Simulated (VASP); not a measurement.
# TaRu (P4/mmm) in VASP: notebook

Runs on TaRu. Level: PBEsol. Tasks: single point.

Program: VASP 6.6.1. These are calculated values, not measurements. Logs are shortened: lines on timing, memory, paths and dates and some standing lists are left out, and cuts for length are marked.

### 1 The cell of the first run

Symmetry: P4/mmm, No. 123, tetragonal system. The conventional cell has a = 2.881 Å, b = 2.881 Å, c = 3.227 Å, α = 90.00°, β = 90.00°, γ = 90.00°. Within 3.4 Å of Ta (site symmetry 4/mmm) lie 8 Ru at 2.60 Å and 6 Ta at 2.88 to 3.23 Å. Within 3.4 Å of Ru (site symmetry 4/mmm) lie 8 Ta at 2.60 Å and 6 Ru at 2.88 to 3.23 Å.

### 2 Single point, PBEsol, collinear spin, ferromagnetic start (13.39 Å³/atom)

Input file INCAR:

```
PREC = Accurate ; ENCUT = 520
EDIFF = 1E-6 ; ISMEAR = 0
SIGMA = 0.15 ; LREAL = F
LASPH = T ; NELM = 150
ALGO = Normal ; ISIF = 2
LWAVE = F ; LCHARG = F
ISPIN = 2 ; MAGMOM = 0 0.6
LORBIT = 11 ; NUPDOWN = 0.6
LMAXMIX = 4 ; GGA = PS
NBANDS = 24
```

Input file KPOINTS:

```
regular mesh
0
Gamma
  16 16 14
```

Input file POSCAR:

```
TaRu
1.0
    2.8807894949      0.0000000000      0.0000000000
    0.0000000000      2.8807894949      0.0000000000
    0.0000000000      0.0000000000      3.2273969703
Ta Ru
1 1
Direct
    0.5000000000      0.5000000000      0.5000000000
    0.0000000000      0.0000000000      0.0000000000
```

Potentials or basis: VASP PAW PBE potentials, release 64 (Ta_pv, Ru_pv).

Launch:

```sh
$ cat potpaw_PBE.64/Ta_pv/POTCAR potpaw_PBE.64/Ru_pv/POTCAR > POTCAR
$ mpirun -np 1 vasp_std > vasp.out
```

OUTCAR:

```text
PREC = Accurate
   ENCUT = 520
   EDIFF = 1E-6
   ISMEAR = 0
   LREAL = F
   LASPH = T
   NELM = 150
   ISIF = 2
   ISPIN = 2
   LORBIT = 11
   NUPDOWN = 0.6
   GGA = PS

 ion  position               nearest neighbor table
   1  0.500  0.500  0.500-   2 2.60   2 2.60   2 2.60   2 2.60   2 2.60   2 2.60   2 2.60   2 2.60

   2  0.000  0.000  0.000-   1 2.60   1 2.60   1 2.60   1 2.60   1 2.60   1 2.60   1 2.60   1 2.60

  LATTYP: Found a simple tetragonal cell.
 ALAT       =     2.8807894949
 C/A-ratio  =     1.1203168354

  Lattice vectors:

 A1 = (   2.8807894949,   0.0000000000,   0.0000000000)
 A2 = (   0.0000000000,   2.8807894949,   0.0000000000)
 A3 = (   0.0000000000,   0.0000000000,   3.2273969703)

Analysis of symmetry for initial positions (statically):
=====================================================================
 Subroutine PRICEL returns:
 Original cell was already a primitive cell.

 Routine SETGRP: Setting up the symmetry group for a
 simple tetragonal supercell.

 Subroutine GETGRP returns: Found 16 space group operations
 (whereof 16 operations were pure point group operations)
 out of a pool of 16 trial point group operations.

The static configuration has the point symmetry D_4h.

Analysis of symmetry for dynamics (positions and initial velocities):
=====================================================================
 Subroutine PRICEL returns:
 Original cell was already a primitive cell.

 Routine SETGRP: Setting up the symmetry group for a
 simple tetragonal supercell.

 Subroutine GETGRP returns: Found 16 space group operations
 (whereof 16 operations were pure point group operations)
 out of a pool of 16 trial point group operations.

The dynamic configuration has the point symmetry D_4h.

Analysis of structural, dynamic, and magnetic symmetry:
=====================================================================
 Subroutine PRICEL returns:
 Original cell was already a primitive cell.

 Routine SETGRP: Setting up the symmetry group for a
 simple tetragonal supercell.

 Subroutine GETGRP returns: Found 16 space group operations
 (whereof 16 operations were pure point group operations)
 out of a pool of 16 trial point group operations.

The overall configuration has the point symmetry D_4h.

 Subroutine INISYM returns: Found 16 space group operations
 (whereof 16 operations are pure point group operations),
 and found     1 'primitive' translations

----------------------------------------------------------------------------------------

                                     Primitive cell

  volume of cell :      26.7840

  direct lattice vectors                    reciprocal lattice vectors
     2.880789495  0.000000000  0.000000000     0.347127064  0.000000000  0.000000000
     0.000000000  2.880789495  0.000000000     0.000000000  0.347127064  0.000000000
     0.000000000  0.000000000  3.227396970     0.000000000  0.000000000  0.309847226

  length of vectors
     2.880789495  2.880789495  3.227396970     0.347127064  0.347127064  0.309847226

  position of ions in fractional coordinates (direct lattice)
     0.500000000  0.500000000  0.500000000
     0.000000000  0.000000000  0.000000000

  ion indices of the primitive-cell ions
   primitive index   ion index
                 1           1
                 2           2

----------------------------------------------------------------------------------------

 KPOINTS: regular mesh

Automatic generation of k-mesh.
 Grid dimensions read from file:
 generate k-points for:   16   16   14

 Generating k-lattice:

  Cartesian coordinates                     Fractional coordinates (reciprocal lattice)
     0.021695442  0.000000000  0.000000000     0.062500000  0.000000000  0.000000000
     0.000000000  0.021695442  0.000000000     0.000000000  0.062500000  0.000000000
     0.000000000  0.000000000  0.022131945     0.000000000  0.000000000  0.071428571

  Length of vectors
     0.021695442  0.021695442  0.022131945

  Shift w.r.t. Gamma in fractional coordinates (k-lattice)
     0.000000000  0.000000000  0.000000000

 Subroutine IBZKPT returns following result:
 ===========================================

 Found    360 irreducible k-points:

 Following reciprocal coordinates:
            Coordinates               Weight
  0.000000  0.000000  0.000000      1.000000
  0.062500  0.000000  0.000000      4.000000
  0.125000  0.000000  0.000000      4.000000
  0.187500  0.000000  0.000000      4.000000
  0.250000  0.000000  0.000000      4.000000
  0.312500  0.000000  0.000000      4.000000
[... 16 lines left out ...]
  0.437500  0.125000  0.000000      8.000000
  0.500000  0.125000  0.000000      4.000000
 [... further k-points ...]
   k-points           NKPTS =    360   k-points in BZ     NKDIM =    360   number of bands    NBANDS=     24
   number of dos      NEDOS =    301   number of ions     NIONS =      2
   total plane-waves  NPLWV =  13824
   dimension x,y,z NGX =    24 NGY =   24 NGZ =   24
   dimension x,y,z NGXF=    48 NGYF=   48 NGZF=   48
   ions per type =               1   1
   NGX,Y,Z   is equivalent  to a cutoff of  13.85, 13.85, 12.36 a.u.
   NGXF,Y,Z  is equivalent  to a cutoff of  27.70, 27.70, 24.73 a.u.
 SYSTEM =  unknown system
   PREC   = accura    normal or accurate (medium, high low for compatibility)
   ISTART =      0    job   : 0-new  1-cont  2-samecut
   ICHARG =      2    charge: 1-file 2-atom 10-const
   ISPIN  =      2    spin polarized calculation?
   LNONCOLLINEAR =      F non collinear calculations
   LSORBIT =      F    spin-orbit coupling
   LASPH  =      T    aspherical Exc in radial PAW
   ENCUT  =  520.0 eV  38.22 Ry    6.18 a.u.   5.36  5.36  6.00*2*pi/ulx,y,z
   NELM   =    150;   NELMIN=  2; NELMDL= -5     # of ELM steps
   EDIFF  = 0.1E-05   stopping-criterion for ELM
   LREAL  =      F    real-space projection
   EDIFFG = 0.1E-04   stopping-criterion for IOM
   NSW    =      0    number of steps for IOM
   IBRION =     -1    ionic relax: 0-MD 1-quasi-New 2-CG
   NFREE  =      0    steps in history (QN), initial steepest desc. (CG)
   ISIF   =      2    stress and relaxation
   ISYM   =      2    0-nonsym 1-usesym 2-fastsym
   POTIM  = 0.5000    time-step for ionic-motion
   TEBEG  =    0.0;   TEEND  =   0.0 temperature during run
   PSTRESS=    0.0 pullay stress
   NELECT =      25.0000    total number of electrons
   NUPDOWN=       0.6000    fix difference up-down
   EMIN   =  10.00;   EMAX   =-10.00  energy-range for DOS
   EFERMI =   0.00;   METHOD = LEGACY
   ISMEAR =     0;   SIGMA  =   0.15  broadening in eV -4-tet -1-fermi 0-gaus
   EFERMI_NEDOS =   21; number of points for ismear=-14 and -15
   IALGO  =     38    algorithm
   IMIX   =      4    mixing-type and parameters
     AMIX     =   0.40;   BMIX     =  1.00
     AMIX_MAG =   1.60;   BMIX_MAG =  1.00
  volume/ion in A,a.u.               =      13.39        90.37
  Fermi-wavevector in a.u.,A,eV,Ry     =   1.599913  3.023397 34.827125  2.559721
  Thomas-Fermi vector in A             =   2.697131
   LORBIT       =     11    0 simple, 1 ext, 2 COOP (PROOUT), +10 PAW based schemes
   GGA     = PS    functional components
   LHFCALC =     F    Hartree Fock is set to
   AEXX    =    0.0000 exact exchange contribution
   IVDW    =     0    specifies the selected vdW correction
   LEPSILON=     F    determine dielectric tensor
   LRPA    =     F    only Hartree local field effects (RPA)
 spin polarized calculation
 Gauss-broadening in eV      SIGMA  =   0.15
  energy-cutoff  :      520.00
  volume of cell :       26.78
 maximum number of plane-waves:       744
 NGX is ok and might be reduce to    24
   NGX = 11   NGY = 11   NGZ = 13

 number of electron      25.0000003 magnetization       0.6000001

 Free energy of the ion-electron system (eV)
  ---------------------------------------------------
  ext. energy  EPLUGINS =         0.00000000
  ---------------------------------------------------
  free energy    TOTEN  =       -22.59958171 eV

  energy without entropy =      -22.58193005  energy(sigma->0) =      -22.59075588

 E-fermi :  11.1709     XC(G=0): -14.3491

 val. band max:       11.6554294936   @ k =   0.5000   0.5000   0.3571
 cond. band min:      11.1739621360   @ k =   0.3750   0.0625   0.2143
 fundamental gap:     -0.4814673576
 Fermi energy:        11.6585545285

 spin component 1

 k-point     1 :       0.0000    0.0000    0.0000
  band No.  band energies     occupation
      1     -31.9142      1.00000
      2     -31.7215      1.00000
      3     -31.7215      1.00000
      4     -23.0841      1.00000
      5     -22.8488      1.00000
      6     -22.8488      1.00000
[... 16 lines left out ...]
     23      25.9234      0.00000
     24      28.2788      0.00000
[... 598 lines left out ...]
      2     -31.8401      1.00000
      3     -31.7267      1.00000
      4     -23.6955      1.00000
      5     -23.0921      1.00000
      6     -22.9334      1.00000
[... 16 lines left out ...]
     23      28.7865      0.00000
     24      30.3071      0.00000

 [... further k-points ...]

 spin component 2

 k-point     1 :       0.0000    0.0000    0.0000
  band No.  band energies     occupation
      1     -31.6977      1.00000
      2     -31.5383      1.00000
      3     -31.5383      1.00000
      4     -22.9527      1.00000
      5     -22.7062      1.00000
      6     -22.7062      1.00000
[... 16 lines left out ...]
     23      26.1108      0.00000
     24      28.4337      0.00000
[... 598 lines left out ...]
      2     -31.6230      1.00000
      3     -31.5434      1.00000
      4     -23.5435      1.00000
      5     -22.9617      1.00000
      6     -22.7899      1.00000
[... 16 lines left out ...]
     23      29.0034      0.00000
     24      30.4822      0.00000

 [... further k-points ...]

------------------------ aborting loop because EDIFF is reached ----------------------------------------

  FORCE on cell =-STRESS in cart. coord.  units (eV):
  Direction    XX          YY          ZZ          XY          YZ          ZX
  --------------------------------------------------------------------------------------
  -------------------------------------------------------------------------------------
  Total        9.3164377      9.3164377      9.1130747      0.0000000      0.0000000     -0.0000000
  in kB      557.2948529    557.2948529    545.1299926      0.0000000      0.0000000     -0.0000000
  external PRESSURE =     553.2398994 kB  Pullay stress =       0.0000000 kB

 VOLUME and BASIS-vectors are now :
 -----------------------------------------------------------------------------
  energy-cutoff  :      520.00
  volume of cell :       26.78
      direct lattice vectors                 reciprocal lattice vectors
     2.880789495  0.000000000  0.000000000     0.347127064  0.000000000  0.000000000
     0.000000000  2.880789495  0.000000000     0.000000000  0.347127064  0.000000000
     0.000000000  0.000000000  3.227396970     0.000000000  0.000000000  0.309847226

 POSITION                                       TOTAL-FORCE (eV/Angst)
 -----------------------------------------------------------------------------------
      1.44039      1.44039      1.61370         0.000000      0.000000      0.000000
      0.00000      0.00000      0.00000         0.000000      0.000000      0.000000
 -----------------------------------------------------------------------------------
    total drift:                                0.000000      0.000000     -0.000000

  FREE ENERGIE OF THE ION-ELECTRON SYSTEM (eV)
  ---------------------------------------------------
  free  energy   TOTEN  =       -22.5995817141 eV

  energy  without entropy=      -22.5819300480  energy(sigma->0) =      -22.59075588

 total charge

# of ion       s       p       d       tot
------------------------------------------
    1        0.429   6.284   2.524   9.237
    2        0.468   6.365   6.268  13.100
--------------------------------------------------
tot          0.897  12.649   8.792  22.337

 magnetization (x)

# of ion       s       p       d       tot
------------------------------------------
    1        0.005   0.014   0.219   0.238
    2        0.009   0.026   0.235   0.269
--------------------------------------------------
tot          0.014   0.039   0.454   0.508
```

Wall time 2.4 min (1 thread of Intel Xeon 6975P-C (Granite Rapids), shared host); peak memory 0.43 GiB.

What came out:

```
Free energy                                           : -22.5996 eV
Pressure                                              : 55.3 GPa
Net moment                                            : 0.60 μB per cell
Site moments                                          : Ta +0.24; Ru +0.27 μB
Valence electrons inside the program's atomic spheres : Ta 9.24; Ru 13.10
```

Caveat: the cell stands under pressure; the PAW data sets were made with another functional, which shifts forces and pressure a little; spin-orbit coupling is left out, which moves the levels of the heavy elements; the total moment is fixed, so each spin has its own Fermi level and the state may be an excited one.

### 3 Single point, PBEsol, collinear spin, ferromagnetic start (18.27 Å³/atom)

This run uses another cell than the first one, of 18.27 Å³/atom.

Input file INCAR:

```
SYSTEM = TaRu
  PREC = Accurate
  ENCUT = 520
  EDIFF = 1E-7
  ISMEAR = 0
  SIGMA = 0.15
  LREAL = .False.
  LASPH = .True.
  NELM = 150
  ALGO = Fast
  ISIF = 2
  LWAVE = .False.
  LCHARG = .True.
  ISPIN = 2
  MAGMOM = 0 0.6
  LORBIT = 11
  NUPDOWN = 0.6
  LMAXMIX = 4
  GGA = PS
  LELF = .True.
  LVHAR = .True.
  NBANDS = 24
```

Input file KPOINTS:

```
Automatic mesh
0
Gamma
  16 16 14
  0 0 0
```

Input file POSCAR:

```
TaRu
1.0
    3.1949787186      0.0000000000      0.0000000000
    0.0000000000      3.1949787186      0.0000000000
    0.0000000000      0.0000000000      3.5793884471
Ta Ru
1 1
Direct
    0.5000000000      0.5000000000      0.5000000000
    0.0000000000      0.0000000000      0.0000000000
```

Potentials or basis: VASP PAW PBE potentials, release 64 (Ta_pv, Ru_pv).

Launch:

```sh
$ cat potpaw_PBE.64/Ta_pv/POTCAR potpaw_PBE.64/Ru_pv/POTCAR > POTCAR
$ mpirun -np 1 vasp_std > vasp.out
```

It took 13 min on 1 thread of Intel Xeon 8259CL, shared host; peak memory 0.53 GiB.

It converged, with:

```
Free energy                                           : -22.6319 eV
Pressure                                              : -31.2 GPa
Net moment                                            : 0.60 μB per cell
Site moments                                          : Ta +0.20; Ru +0.29 μB
Valence electrons inside the program's atomic spheres : Ta 8.59; Ru 12.49
```

Stress tensor (GPa, compression positive):
```
-31.08   0.00   0.00
  0.00 -31.08   0.00
  0.00   0.00 -31.33
```

Caveat: the cell stands under tension; the PAW data sets were made with another functional, which shifts forces and pressure a little; spin-orbit coupling is left out, which moves the levels of the heavy elements; the total moment is fixed, so each spin has its own Fermi level and the state may be an excited one.
